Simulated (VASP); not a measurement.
# Be3Pd (I4/mmm) in VASP: notebook

Be3Pd is run at these levels: PBEsol; tasks: single point.

Everything below comes from runs of VASP 6.6.1. Logs are shortened: lines on timing, memory, paths and dates and some standing lists are left out, and cuts for length are marked.

### 1 The cell of the first run

Symmetry: I4/mmm, No. 139, tetragonal system. Conventional cell: a = 3.321 Å, b = 3.321 Å, c = 7.203 Å, α = 90.00°, β = 90.00°, γ = 90.00°. Within 3.1 Å of Be (site symmetry -4m2) lie 8 Be at 2.35 to 2.45 Å and 4 Pd at 2.45 Å. Be (site symmetry 4/mmm) has 4 Pd at 2.35 Å and 8 Be at 2.45 Å within 3.1 Å. Pd (site symmetry 4/mmm) has 12 Be at 2.35 to 2.45 Å within 3.1 Å.

### 2 Single point, PBEsol

The input, INCAR:

```
SYSTEM = Be3Pd
ALGO = Normal
EDIFF = 1E-6
ENCUT = 520
GGA = PS
ISIF = 2
ISMEAR = -1
LASPH = .TRUE.
LCHARG = .FALSE.
LREAL = .FALSE.
LWAVE = .FALSE.
NBANDS = 16
NELM = 80
PREC = Accurate
SIGMA = 0.1
```

The input, KPOINTS:

```
k-points
0
G
  10 10 10
  0 0 0
```

The input, POSCAR:

```
Be3Pd
1.0
   -1.6603080000      1.6603080000      3.6017230000
    1.6603080000     -1.6603080000      3.6017230000
    1.6603080000      1.6603080000     -3.6017230000
Be Pd
3 1
Direct
    0.7500000000      0.2500000000      0.5000000000
    0.2500000000      0.7500000000      0.5000000000
    0.5000000000      0.5000000000      0.0000000000
    0.0000000000      0.0000000000      0.0000000000
```

Potentials or basis: VASP PAW PBE potentials, release 64 (Be, Pd).

The run is started by

```sh
$ cat potpaw_PBE.64/Be/POTCAR potpaw_PBE.64/Pd/POTCAR > POTCAR
$ mpirun -np 1 vasp_std > vasp.out
```

OUTCAR:

```text
SYSTEM = Be3Pd
   EDIFF = 1E-6
   ENCUT = 520
   GGA = PS
   ISIF = 2
   ISMEAR = -1
   LASPH = .TRUE.
   LREAL = .FALSE.
   NELM = 80
   PREC = Accurate

 ion  position               nearest neighbor table
   1  0.750  0.250  0.500-   2 2.35   2 2.35   2 2.35   2 2.35   4 2.45   4 2.45   4 2.45   4 2.45

   2  0.250  0.750  0.500-   1 2.35   1 2.35   1 2.35   1 2.35   4 2.45   4 2.45   4 2.45   4 2.45

   3  0.500  0.500  0.000-   4 2.35   4 2.35   4 2.35   4 2.35
   4  0.000  0.000  0.000-   3 2.35   3 2.35   3 2.35   3 2.35   2 2.45   1 2.45   2 2.45   2 2.45
                             1 2.45   1 2.45   2 2.45   1 2.45

  LATTYP: Found a body centered tetragonal cell.
 ALAT       =     3.3206160000
 C/A-ratio  =     2.1693101521

  Lattice vectors:

 A1 = (  -1.6603080000,   1.6603080000,   3.6017230000)
 A2 = (   1.6603080000,  -1.6603080000,   3.6017230000)
 A3 = (   1.6603080000,   1.6603080000,  -3.6017230000)

Analysis of symmetry for initial positions (statically):
=====================================================================
 Subroutine PRICEL returns:
 Original cell was already a primitive cell.

 Routine SETGRP: Setting up the symmetry group for a
 body centered tetragonal supercell.

 Subroutine GETGRP returns: Found 16 space group operations
 (whereof 16 operations were pure point group operations)
 out of a pool of 16 trial point group operations.

The static configuration has the point symmetry D_4h.

Analysis of symmetry for dynamics (positions and initial velocities):
=====================================================================
 Subroutine PRICEL returns:
 Original cell was already a primitive cell.

 Routine SETGRP: Setting up the symmetry group for a
 body centered tetragonal supercell.

 Subroutine GETGRP returns: Found 16 space group operations
 (whereof 16 operations were pure point group operations)
 out of a pool of 16 trial point group operations.

The dynamic configuration has the point symmetry D_4h.

 Subroutine INISYM returns: Found 16 space group operations
 (whereof 16 operations are pure point group operations),
 and found     1 'primitive' translations

----------------------------------------------------------------------------------------

                                     Primitive cell

  volume of cell :      39.7144

  direct lattice vectors                    reciprocal lattice vectors
    -1.660308000  1.660308000  3.601723000     0.000000000  0.301148943  0.138822447
     1.660308000 -1.660308000  3.601723000     0.301148943  0.000000000  0.138822447
     1.660308000  1.660308000 -3.601723000     0.301148943  0.301148943  0.000000000

  length of vectors
     4.299494607  4.299494607  4.299494607     0.331605727  0.331605727  0.425888920

  position of ions in fractional coordinates (direct lattice)
     0.750000000  0.250000000  0.500000000
     0.250000000  0.750000000  0.500000000
     0.500000000  0.500000000  0.000000000
     0.000000000  0.000000000  0.000000000

  ion indices of the primitive-cell ions
   primitive index   ion index
                 1           1
                 2           2
                 3           3
                 4           4

----------------------------------------------------------------------------------------

 KPOINTS: k-points

Automatic generation of k-mesh.
 Grid dimensions read from file:
 generate k-points for:   10   10   10

 Generating k-lattice:

  Cartesian coordinates                     Fractional coordinates (reciprocal lattice)
     0.000000000  0.030114894  0.013882245     0.100000000  0.000000000  0.000000000
     0.030114894  0.000000000  0.013882245     0.000000000  0.100000000  0.000000000
     0.030114894  0.030114894  0.000000000     0.000000000  0.000000000  0.100000000

  Length of vectors
     0.033160573  0.033160573  0.042588892

  Shift w.r.t. Gamma in fractional coordinates (k-lattice)
     0.000000000  0.000000000  0.000000000

 Subroutine IBZKPT returns following result:
 ===========================================

 Found    102 irreducible k-points:

 Following reciprocal coordinates:
            Coordinates               Weight
  0.000000  0.000000  0.000000      1.000000
  0.100000 -0.000000  0.000000      8.000000
  0.200000 -0.000000  0.000000      8.000000
  0.300000  0.000000  0.000000      8.000000
  0.400000  0.000000 -0.000000      8.000000
  0.500000  0.000000 -0.000000      4.000000
[... 16 lines left out ...]
  0.300000  0.300000  0.000000      8.000000
  0.400000  0.300000 -0.000000     16.000000
 [... further k-points ...]
   k-points           NKPTS =    102   k-points in BZ     NKDIM =    102   number of bands    NBANDS=     16
   number of dos      NEDOS =    301   number of ions     NIONS =      4
   total plane-waves  NPLWV =  32768
   dimension x,y,z NGX =    32 NGY =   32 NGZ =   32
   dimension x,y,z NGXF=    64 NGYF=   64 NGZF=   64
   ions per type =               3   1
   NGX,Y,Z   is equivalent  to a cutoff of  12.37, 12.37, 12.37 a.u.
   NGXF,Y,Z  is equivalent  to a cutoff of  24.75, 24.75, 24.75 a.u.
 SYSTEM =  Be3Pd
   PREC   = accura    normal or accurate (medium, high low for compatibility)
   ISTART =      0    job   : 0-new  1-cont  2-samecut
   ICHARG =      2    charge: 1-file 2-atom 10-const
   ISPIN  =      1    spin polarized calculation?
   LNONCOLLINEAR =      F non collinear calculations
   LSORBIT =      F    spin-orbit coupling
   LASPH  =      T    aspherical Exc in radial PAW
   ENCUT  =  520.0 eV  38.22 Ry    6.18 a.u.   7.99  7.99  7.99*2*pi/ulx,y,z
   NELM   =     80;   NELMIN=  2; NELMDL= -5     # of ELM steps
   EDIFF  = 0.1E-05   stopping-criterion for ELM
   LREAL  =      F    real-space projection
   EDIFFG = 0.1E-04   stopping-criterion for IOM
   NSW    =      0    number of steps for IOM
   IBRION =     -1    ionic relax: 0-MD 1-quasi-New 2-CG
   NFREE  =      0    steps in history (QN), initial steepest desc. (CG)
   ISIF   =      2    stress and relaxation
   ISYM   =      2    0-nonsym 1-usesym 2-fastsym
   POTIM  = 0.5000    time-step for ionic-motion
   TEBEG  =    0.0;   TEEND  =   0.0 temperature during run
   PSTRESS=    0.0 pullay stress
   NELECT =      16.0000    total number of electrons
   NUPDOWN=      -1.0000    fix difference up-down
   EMIN   =  10.00;   EMAX   =-10.00  energy-range for DOS
   EFERMI =   0.00;   METHOD = LEGACY
   ISMEAR =    -1;   SIGMA  =   0.10  broadening in eV -4-tet -1-fermi 0-gaus
   EFERMI_NEDOS =   21; number of points for ismear=-14 and -15
   IALGO  =     38    algorithm
   IMIX   =      4    mixing-type and parameters
     AMIX     =   0.40;   BMIX     =  1.00
     AMIX_MAG =   1.60;   BMIX_MAG =  1.00
  volume/ion in A,a.u.               =       9.93        67.00
  Fermi-wavevector in a.u.,A,eV,Ry     =   1.209109  2.284886 19.890979  1.461946
  Thomas-Fermi vector in A             =   2.344697
   LORBIT       =      0    0 simple, 1 ext, 2 COOP (PROOUT), +10 PAW based schemes
   GGA     = PS    functional components
   LHFCALC =     F    Hartree Fock is set to
   AEXX    =    0.0000 exact exchange contribution
   IVDW    =     0    specifies the selected vdW correction
   LEPSILON=     F    determine dielectric tensor
   LRPA    =     F    only Hartree local field effects (RPA)
 non-spin polarized calculation
  energy-cutoff  :      520.00
  volume of cell :       39.71
 maximum number of plane-waves:      1094
   NGX = 15   NGY = 15   NGZ = 15

 number of electron      15.9999998 magnetization

 Free energy of the ion-electron system (eV)
  ---------------------------------------------------
  ext. energy  EPLUGINS =         0.00000000
  ---------------------------------------------------
  free energy    TOTEN  =       -19.32494959 eV

  energy without entropy =      -19.29882559  energy(sigma->0) =      -19.31188759

 E-fermi :   7.9920     XC(G=0): -11.5243

 val. band max:        7.9654864754   @ k =  -0.3000  -0.3000   0.1000
 cond. band min:       8.0641689027   @ k =  -0.4000   0.5000   0.4000
 fundamental gap:      0.0986824273
 Fermi energy:         7.9919675776

 k-point     1 :       0.0000    0.0000    0.0000
  band No.  band energies     occupation
      1      -1.9448      2.00000
      2       2.8202      2.00000
      3       3.1635      2.00000
      4       3.5702      2.00000
      5       3.5702      2.00000
      6       4.5157      2.00000
[... 8 lines left out ...]
     15      16.2203      0.00000
     16      19.4697      0.00000

 k-point     2 :       0.1000   -0.0000    0.0000
  band No.  band energies     occupation
      1      -1.7973      2.00000
      2       2.8452      2.00000
      3       3.1341      2.00000
      4       3.4029      2.00000
      5       3.6223      2.00000
      6       4.3766      2.00000
[... 8 lines left out ...]
     15      16.3343      0.00000
     16      18.7709      0.00000

 k-point     3 :       0.2000   -0.0000    0.0000
  band No.  band energies     occupation
      1      -1.3649      2.00000
      2       2.7178      2.00000
      3       2.8692      2.00000
      4       3.5097      2.00000
      5       3.7415      2.00000
      6       4.0716      2.00000
[... 8 lines left out ...]
     15      17.3879      0.00000
     16      17.6963      0.00000

 k-point     4 :       0.3000    0.0000    0.0000
  band No.  band energies     occupation
      1      -0.6838      2.00000
      2       2.2746      2.00000
      3       2.7473      2.00000
      4       3.6184      2.00000
      5       3.8428      2.00000
      6       4.0298      2.00000
[... 8 lines left out ...]
     15      16.9136      0.00000
     16      19.2274      0.00000
[... 324 lines left out ...]
 k-point    22 :      -0.2000    0.2000    0.0000
  band No.  band energies     occupation
      1      -0.9948      2.00000
      2       2.9673      2.00000
      3       3.1294      2.00000
      4       3.2157      2.00000
      5       3.4110      2.00000
      6       3.6965      2.00000
[... 8 lines left out ...]
     15      17.8369      0.00000
     16      18.7250      0.00000

 k-point    23 :       0.3000    0.3000    0.0000
  band No.  band energies     occupation
      1       0.8140      2.00000
      2       2.1246      2.00000
      3       3.1972      2.00000
      4       3.2224      2.00000
      5       3.6620      2.00000
      6       3.9267      2.00000
[... 8 lines left out ...]
     15      18.5659      0.00000
     16      19.4889      0.00000

 k-point    24 :       0.4000    0.3000   -0.0000
  band No.  band energies     occupation
      1       1.5120      2.00000
      2       1.7938      2.00000
      3       3.1618      2.00000
      4       3.3898      2.00000
      5       3.7427      2.00000
      6       4.0352      2.00000
[... 8 lines left out ...]
     15      19.5530      0.00000
     16      20.0670      0.00000

 [... further k-points ...]

------------------------ aborting loop because EDIFF is reached ----------------------------------------

  FORCE on cell =-STRESS in cart. coord.  units (eV):
  Direction    XX          YY          ZZ          XY          YZ          ZX
  --------------------------------------------------------------------------------------
  -------------------------------------------------------------------------------------
  Total       -0.8195214     -0.8195214     -0.9303867      0.0000000      0.0000000      0.0000000
  in kB      -33.0615549    -33.0615549    -37.5341373      0.0000000      0.0000000      0.0000000
  external PRESSURE =     -34.5524157 kB  Pullay stress =       0.0000000 kB

 VOLUME and BASIS-vectors are now :
 -----------------------------------------------------------------------------
  energy-cutoff  :      520.00
  volume of cell :       39.71
      direct lattice vectors                 reciprocal lattice vectors
    -1.660308000  1.660308000  3.601723000     0.000000000  0.301148943  0.138822447
     1.660308000 -1.660308000  3.601723000     0.301148943  0.000000000  0.138822447
     1.660308000  1.660308000 -3.601723000     0.301148943  0.301148943  0.000000000

 POSITION                                       TOTAL-FORCE (eV/Angst)
 -----------------------------------------------------------------------------------
     -0.00000      1.66031      1.80086         0.000000      0.000000     -0.000000
      1.66031     -0.00000      1.80086        -0.000000     -0.000000      0.000000
      0.00000      0.00000      3.60172         0.000000     -0.000000      0.000000
      0.00000      0.00000      0.00000         0.000000     -0.000000      0.000000
 -----------------------------------------------------------------------------------
    total drift:                                0.000000     -0.000000     -0.000000

  FREE ENERGIE OF THE ION-ELECTRON SYSTEM (eV)
  ---------------------------------------------------
  free  energy   TOTEN  =       -19.3249495922 eV

  energy  without entropy=      -19.2988255909  energy(sigma->0) =      -19.31188759
```

Run time: 79 s. Hardware: 1 thread of Intel Xeon 8259CL, shared host; peak memory 0.22 GiB.

What came out:

```yaml
Free_energy: -19.3249 eV
Pressure: -3.5 GPa
Band_gap_on_the_k_mesh: zero (bands 8 and 9 overlap by 4.80 eV)
```

Levels at points of the mesh, in eV from the Fermi level:
| k point | band 4 | band 5 | band 6 | band 7 | band 8 | band 9 | band 10 | band 11 | band 12 | band 13 |
| --- | --- | --- | --- | --- | --- | --- | --- | --- | --- | --- |
| (0.00, 0.00, 0.00) | -4.42 | -4.42 | -3.48 | -1.81 | 3.34 | 3.34 | 3.96 | 3.96 | 5.76 | 5.86 |
| (0.50, 0.00, 0.00) | -4.70 | -4.02 | -3.75 | -2.31 | -0.92 | 1.46 | 4.25 | 5.50 | 7.21 | 8.62 |
| (0.50, 0.50, 0.00) | -4.24 | -3.71 | -3.39 | -2.70 | -2.57 | -1.07 | 3.67 | 3.76 | 5.91 | 7.22 |
| (0.50, 0.50, 0.50) | -3.60 | -3.60 | -3.59 | -3.43 | -0.28 | -0.28 | 6.64 | 7.69 | 8.06 | 8.06 |

Caveat: the cell stands under tension; the PAW data sets were made with another functional, which shifts forces and pressure a little.

### 3 Single point, PBEsol

The input, INCAR:

```
PREC = Accurate
ENCUT = 520
EDIFF = 1E-6
ISMEAR = -1
SIGMA = 0.1
LREAL = False
LASPH = True
NELM = 80
ALGO = Normal
ISIF = 2
LWAVE = False
LCHARG = False
GGA = PS
NBANDS = 16
```

The input, KPOINTS:

```
regular mesh
0
Gamma
  10 10 10
```

POSCAR is that of step 2.

Potentials or basis: VASP PAW PBE potentials, release 64 (Be, Pd).

The run is started by

```sh
$ cat potpaw_PBE.64/Be/POTCAR potpaw_PBE.64/Pd/POTCAR > POTCAR
$ mpirun -np 1 vasp_std > vasp.out
```

OUTCAR:

```text
PREC = Accurate
   ENCUT = 520
   EDIFF = 1E-6
   ISMEAR = -1
   LREAL = False
   LASPH = True
   NELM = 80
   ISIF = 2
   GGA = PS

 ion  position               nearest neighbor table
   1  0.750  0.250  0.500-   2 2.35   2 2.35   2 2.35   2 2.35   4 2.45   4 2.45   4 2.45   4 2.45

   2  0.250  0.750  0.500-   1 2.35   1 2.35   1 2.35   1 2.35   4 2.45   4 2.45   4 2.45   4 2.45

   3  0.500  0.500  0.000-   4 2.35   4 2.35   4 2.35   4 2.35
   4  0.000  0.000  0.000-   3 2.35   3 2.35   3 2.35   3 2.35   2 2.45   1 2.45   2 2.45   2 2.45
                             1 2.45   1 2.45   2 2.45   1 2.45

  LATTYP: Found a body centered tetragonal cell.
 ALAT       =     3.3206160000
 C/A-ratio  =     2.1693101521

  Lattice vectors:

 A1 = (  -1.6603080000,   1.6603080000,   3.6017230000)
 A2 = (   1.6603080000,  -1.6603080000,   3.6017230000)
 A3 = (   1.6603080000,   1.6603080000,  -3.6017230000)

Analysis of symmetry for initial positions (statically):
[... 177 lines left out ...]

 val. band max:        7.9654864754   @ k =  -0.3000  -0.3000   0.1000
 cond. band min:       8.0641689027   @ k =  -0.4000   0.5000   0.4000
 fundamental gap:      0.0986824273
 Fermi energy:         7.9919675776

 k-point     1 :       0.0000    0.0000    0.0000
  band No.  band energies     occupation
      1      -1.9448      2.00000
      2       2.8202      2.00000
      3       3.1635      2.00000
      4       3.5702      2.00000
      5       3.5702      2.00000
      6       4.5157      2.00000
[... 433 lines left out ...]
      3       3.1618      2.00000
      4       3.3898      2.00000
      5       3.7427      2.00000
      6       4.0352      2.00000
[... 8 lines left out ...]
     15      19.5530      0.00000
     16      20.0670      0.00000

 [... further k-points ...]

------------------------ aborting loop because EDIFF is reached ----------------------------------------

  FORCE on cell =-STRESS in cart. coord.  units (eV):
  Direction    XX          YY          ZZ          XY          YZ          ZX
  --------------------------------------------------------------------------------------
  -------------------------------------------------------------------------------------
  Total       -0.8195214     -0.8195214     -0.9303867      0.0000000      0.0000000      0.0000000
  in kB      -33.0615549    -33.0615549    -37.5341373      0.0000000      0.0000000      0.0000000
  external PRESSURE =     -34.5524157 kB  Pullay stress =       0.0000000 kB

 VOLUME and BASIS-vectors are now :
 -----------------------------------------------------------------------------
  energy-cutoff  :      520.00
  volume of cell :       39.71
      direct lattice vectors                 reciprocal lattice vectors
    -1.660308000  1.660308000  3.601723000     0.000000000  0.301148943  0.138822447
     1.660308000 -1.660308000  3.601723000     0.301148943  0.000000000  0.138822447
     1.660308000  1.660308000 -3.601723000     0.301148943  0.301148943  0.000000000

 POSITION                                       TOTAL-FORCE (eV/Angst)
 -----------------------------------------------------------------------------------
     -0.00000      1.66031      1.80086         0.000000      0.000000     -0.000000
      1.66031     -0.00000      1.80086        -0.000000     -0.000000      0.000000
      0.00000      0.00000      3.60172         0.000000     -0.000000      0.000000
      0.00000      0.00000      0.00000         0.000000     -0.000000      0.000000
 -----------------------------------------------------------------------------------
    total drift:                                0.000000     -0.000000     -0.000000

  FREE ENERGIE OF THE ION-ELECTRON SYSTEM (eV)
  ---------------------------------------------------
  free  energy   TOTEN  =       -19.3249495922 eV

  energy  without entropy=      -19.2988255909  energy(sigma->0) =      -19.31188759
```

stdout:

```text
POSCAR found type information on POSCAR BePd
 POSCAR found :  2 types and       4 ions
 scaLAPACK will be used
 -----------------------------------------------------------------------------
|                                                                             |
|                                                                             |
|     You enforced a specific xc type in the INCAR file but a different       |
|     I HOPE YOU KNOW WHAT YOU ARE DOING!                                     |
|                                                                             |
 -----------------------------------------------------------------------------

 LDA part: xc-table for (Slater+PW92), standard interpolation
 POSCAR, INCAR and KPOINTS ok, starting setup
 FFT: planning ... GRIDC
 FFT: planning ... GRID_SOFT
 FFT: planning ... GRID
 WAVECAR not read
 entering main loop
```

Run time: 85 s. Hardware: 1 thread of Intel Xeon 8259CL, shared host; peak memory 0.22 GiB.

What came out:

| Property | Result |
| --- | --- |
| Free energy | -19.3249 eV |
| Pressure | -3.5 GPa |
| Band gap on the k mesh | zero (bands 8 and 9 overlap by 4.80 eV) |

Levels at points of the mesh, in eV from the Fermi level:
```tsv
k point	band 4	band 5	band 6	band 7	band 8	band 9	band 10	band 11	band 12	band 13
(0.00, 0.00, 0.00)	-4.42	-4.42	-3.48	-1.81	3.34	3.34	3.96	3.96	5.76	5.86
(0.50, 0.00, 0.00)	-4.70	-4.02	-3.75	-2.31	-0.92	1.46	4.25	5.50	7.21	8.62
(0.50, 0.50, 0.00)	-4.24	-3.71	-3.39	-2.70	-2.57	-1.07	3.67	3.76	5.91	7.22
(0.50, 0.50, 0.50)	-3.60	-3.60	-3.59	-3.43	-0.28	-0.28	6.64	7.69	8.06	8.06
```

Caveat: the cell stands under tension; the PAW data sets were made with another functional, which shifts forces and pressure a little.

The gap in the log of VASP goes by the Fermi energy; the results here count the filled bands.